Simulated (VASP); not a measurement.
# FeI2 (P-3m1) in VASP: a series of runs

FeI2 is run at these levels: PBEsol; tasks: single point.

All numbers are computed with VASP 6.6.1; they aren't measurements. Logs are shortened: lines on timing, memory, paths and dates and some standing lists are left out, and cuts for length are marked.

## (1) The cell of the first run

The structure is trigonal, space group P-3m1 (No. 164). Conventional cell: a = 4.170 Å, b = 4.170 Å, c = 6.968 Å, α = 90.00°, β = 90.00°, γ = 120.00°. Fe (site symmetry -3m) has 6 I at 2.97 Å within 3.9 Å. I (site symmetry 3m) has 3 Fe at 2.97 Å within 3.9 Å.

## (2) Single point, PBEsol, collinear spin, ferromagnetic start (34.98 Å³/atom)

INCAR reads:

```
  ALGO = Normal
  EDIFF = 1E-6
  ENCUT = 520
  GGA = PS
  ISIF = 2
  ISMEAR = -1
  ISPIN = 2
  LASPH = T
  LCHARG = F
  LMAXMIX = 4
  LORBIT = 11
  LREAL = F
  LWAVE = F
  MAGMOM = 3 0 0
  NBANDS = 22
  NELM = 150
  PREC = Accurate
  SIGMA = 0.05
```

KPOINTS reads:

```
k-points
0
Gamma
  8 8 5
```

POSCAR reads:

```
FeI2
1.0
    4.1704116664      0.0000000000      0.0000000000
   -2.0852058332      3.6116824474      0.0000000000
    0.0000000000      0.0000000000      6.9678907793
Fe I
1 2
Direct
    0.0000000000      0.0000000000      0.0000000000
    0.3333333333      0.6666666667      0.2500000000
    0.6666666667      0.3333333333      0.7500000000
```

Potentials or basis: VASP PAW PBE potentials, release 64 (Fe, I).

Run with:

```
cat potpaw_PBE.64/Fe/POTCAR potpaw_PBE.64/I/POTCAR > POTCAR
mpirun -np 1 vasp_std > vasp.out
```

OUTCAR:

```text
EDIFF = 1E-6
   ENCUT = 520
   GGA = PS
   ISIF = 2
   ISMEAR = -1
   ISPIN = 2
   LASPH = T
   LORBIT = 11
   LREAL = F
   NELM = 150
   PREC = Accurate

 ion  position               nearest neighbor table
   1  0.000  0.000  0.000-   2 2.97   3 2.97   3 2.97   2 2.97   3 2.97   2 2.97
   2  0.333  0.667  0.250-   1 2.97   1 2.97   1 2.97
   3  0.667  0.333  0.750-   1 2.97   1 2.97   1 2.97

  LATTYP: Found a hexagonal cell.
 ALAT       =     4.1704116664
 C/A-ratio  =     1.6707920792

  Lattice vectors:

 A1 = (   4.1704116664,   0.0000000000,   0.0000000000)
 A2 = (  -2.0852058332,   3.6116824474,   0.0000000000)
 A3 = (   0.0000000000,   0.0000000000,   6.9678907793)

Analysis of symmetry for initial positions (statically):
=====================================================================
 Subroutine PRICEL returns:
 Original cell was already a primitive cell.

 Routine SETGRP: Setting up the symmetry group for a
 hexagonal supercell.

 Subroutine GETGRP returns: Found 12 space group operations
 (whereof 12 operations were pure point group operations)
 out of a pool of 24 trial point group operations.

The static configuration has the point symmetry D_3d.

Analysis of symmetry for dynamics (positions and initial velocities):
=====================================================================
 Subroutine PRICEL returns:
 Original cell was already a primitive cell.

 Routine SETGRP: Setting up the symmetry group for a
 hexagonal supercell.

 Subroutine GETGRP returns: Found 12 space group operations
 (whereof 12 operations were pure point group operations)
 out of a pool of 24 trial point group operations.

The dynamic configuration has the point symmetry D_3d.

Analysis of structural, dynamic, and magnetic symmetry:
=====================================================================
 Subroutine PRICEL returns:
 Original cell was already a primitive cell.

 Routine SETGRP: Setting up the symmetry group for a
 hexagonal supercell.

 Subroutine GETGRP returns: Found 12 space group operations
 (whereof 12 operations were pure point group operations)
 out of a pool of 24 trial point group operations.

The overall configuration has the point symmetry D_3d.

 Subroutine INISYM returns: Found 12 space group operations
 (whereof 12 operations are pure point group operations),
 and found     1 'primitive' translations

----------------------------------------------------------------------------------------

[... 113 lines left out ...]
     AMIX     =   0.40;   BMIX     =  1.00
     AMIX_MAG =   1.60;   BMIX_MAG =  1.00
  volume/ion in A,a.u.               =      34.98       236.08
  Fermi-wavevector in a.u.,A,eV,Ry     =   0.972491  1.837742 12.867568  0.945740
  Thomas-Fermi vector in A             =   2.102794
   LORBIT       =     11    0 simple, 1 ext, 2 COOP (PROOUT), +10 PAW based schemes
   GGA     = PS    functional components
   LHFCALC =     F    Hartree Fock is set to
   AEXX    =    0.0000 exact exchange contribution
   IVDW    =     0    specifies the selected vdW correction
   LEPSILON=     F    determine dielectric tensor
   LRPA    =     F    only Hartree local field effects (RPA)
 spin polarized calculation
  energy-cutoff  :      520.00
  volume of cell :      104.95
 maximum number of plane-waves:      2852
 NGX is ok and might be reduce to    32
   NGX = 15   NGY = 15   NGZ = 25

 number of electron      21.9999991 magnetization       3.9993356

 Free energy of the ion-electron system (eV)
  ---------------------------------------------------
  ext. energy  EPLUGINS =         0.00000000
  ---------------------------------------------------
  free energy    TOTEN  =       -12.17090488 eV

  energy without entropy =      -12.13773200  energy(sigma->0) =      -12.15431844

 E-fermi :   3.0083     XC(G=0):  -8.6030

 val. band max:        3.0081421761   @ k =   0.1250   0.1250   0.2000
 cond. band min:       3.0180343699   @ k =   0.1250   0.1250   0.0000
 fundamental gap:      0.0098921938
 Fermi energy:         3.0083336483

 spin component 1

 k-point     1 :       0.0000    0.0000    0.0000
  band No.  band energies     occupation
      1     -10.1430      1.00000
      2      -9.5233      1.00000
      3      -1.8789      1.00000
      4      -0.8189      1.00000
      5      -0.8189      1.00000
      6      -0.1703      1.00000
[... 589 lines left out ...]
     21      12.0628      0.00000
     22      12.8020      0.00000

 [... further k-points ...]

 spin component 2

 k-point     1 :       0.0000    0.0000    0.0000
  band No.  band energies     occupation
      1      -9.9879      1.00000
      2      -9.3792      1.00000
      3      -1.4984      1.00000
      4       1.0268      1.00000
      5       1.0268      1.00000
      6       1.9424      1.00000
[... 589 lines left out ...]
     21      12.3467      0.00000
     22      13.0084      0.00000

 [... further k-points ...]
[... 5 lines left out ...]
  --------------------------------------------------------------------------------------
  -------------------------------------------------------------------------------------
  Total       -3.5977513     -3.5977513     -3.7310159      0.0000000      0.0000000      0.0000000
  in kB      -54.9227033    -54.9227033    -56.9570989      0.0000000      0.0000000      0.0000000
  external PRESSURE =     -55.6008351 kB  Pullay stress =       0.0000000 kB

 VOLUME and BASIS-vectors are now :
 -----------------------------------------------------------------------------
  energy-cutoff  :      520.00
  volume of cell :      104.95
      direct lattice vectors                 reciprocal lattice vectors
     4.170411666  0.000000000  0.000000000     0.239784482  0.138439635  0.000000000
    -2.085205833  3.611682447  0.000000000     0.000000000  0.276879270  0.000000000
     0.000000000  0.000000000  6.967890779     0.000000000  0.000000000  0.143515453

 POSITION                                       TOTAL-FORCE (eV/Angst)
 -----------------------------------------------------------------------------------
      0.00000      0.00000      0.00000        -0.000000      0.000000      0.000000
     -0.00000      2.40779      1.74197        -0.000000      0.000000     -1.067288
      2.08521      1.20389      5.22592         0.000000     -0.000000      1.067288
 -----------------------------------------------------------------------------------
    total drift:                               -0.000000     -0.000000      0.000000

  FREE ENERGIE OF THE ION-ELECTRON SYSTEM (eV)
  ---------------------------------------------------
  free  energy   TOTEN  =       -12.1709048812 eV

  energy  without entropy=      -12.1377319959  energy(sigma->0) =      -12.15431844

 total charge

# of ion       s       p       d       tot
------------------------------------------
    1        0.262   0.208   6.008   6.478
    2        1.512   2.718   0.017   4.247
    3        1.512   2.718   0.017   4.247
--------------------------------------------------
tot          3.286   5.644   6.042  14.972

 magnetization (x)

# of ion       s       p       d       tot
------------------------------------------
    1        0.027   0.017   3.413   3.456
    2        0.008   0.136   0.000   0.145
    3        0.008   0.136   0.000   0.145
--------------------------------------------------
tot          0.043   0.289   3.414   3.746
```

stdout:

```text
POSCAR found type information on POSCAR FeI
 POSCAR found :  2 types and       3 ions
 scaLAPACK will be used
 -----------------------------------------------------------------------------
|                                                                             |
|                                                                             |
|     You enforced a specific xc type in the INCAR file but a different       |
|     I HOPE YOU KNOW WHAT YOU ARE DOING!                                     |
|                                                                             |
 -----------------------------------------------------------------------------

 LDA part: xc-table for (Slater+PW92), standard interpolation
 POSCAR, INCAR and KPOINTS ok, starting setup
 FFT: planning ... GRIDC
 FFT: planning ... GRID_SOFT
 FFT: planning ... GRID
 WAVECAR not read
 entering main loop
```

It took 2.7 min on 1 thread of Intel Xeon Platinum 8375C at 2.90GHz (Ice Lake), shared host; peak memory 0.35 GiB.

What came out:

| Item | Value |
| --- | --- |
| Free energy | -12.1709 eV |
| Pressure | -5.6 GPa |
| Largest force | 1.067 eV/Å |
| Band gap on the k mesh | zero (filled and empty bands overlap) |
| Net moment | 4.00 μB per cell |
| Site moments | Fe +3.46; I +0.14 μB |
| Valence electrons inside the program's atomic spheres | Fe 6.48; I 4.25 |

Forces in eV/Å, atoms in the order of the input:
```
Fe   0.000  0.000  0.000
I    0.000  0.000 -1.067
I    0.000  0.000  1.067
```

Stress tensor (GPa, compression positive):
```
-5.49  0.00  0.00
 0.00 -5.49  0.00
 0.00  0.00 -5.70
```

Levels at points of the mesh, in eV from the Fermi level:
Spin up:
| k point | band 9 | band 10 | band 11 | band 12 | band 13 | band 14 | band 15 | band 16 | band 17 | band 18 |
| --- | --- | --- | --- | --- | --- | --- | --- | --- | --- | --- |
| (0.00, 0.00, 0.00) | -1.22 | -1.14 | -1.14 | -0.71 | -0.71 | 2.09 | 3.78 | 5.82 | 5.82 | 7.32 |
| (0.50, 0.00, 0.00) | -2.94 | -2.79 | -2.34 | -1.28 | -0.73 | 2.37 | 4.16 | 4.93 | 5.80 | 6.55 |
Spin down:
| k point | band 5 | band 6 | band 7 | band 8 | band 9 | band 10 | band 11 | band 12 | band 13 | band 14 |
| --- | --- | --- | --- | --- | --- | --- | --- | --- | --- | --- |
| (0.00, 0.00, 0.00) | -1.98 | -1.07 | -0.98 | -0.98 | -0.20 | -0.20 | 0.17 | 1.08 | 1.08 | 2.59 |
| (0.50, 0.00, 0.00) | -2.84 | -2.35 | -2.17 | -2.04 | -0.27 | 0.15 | 0.37 | 0.99 | 1.07 | 3.13 |

Caveat: the cell stands under tension; the PAW data sets were made with another functional, which shifts forces and pressure a little; spin-orbit coupling is left out, which moves the levels of the heavy elements; this functional lacks dispersion, which binds layers or chains, so the pressure and a relaxed spacing across them are unreliable; semilocal functionals often make such compounds metallic where correlation or magnetic order opens a gap, which also shifts bond lengths.

(Part 1 of 3 ends here.)

The gap in the log of VASP goes by the Fermi energy; the results here count the filled bands.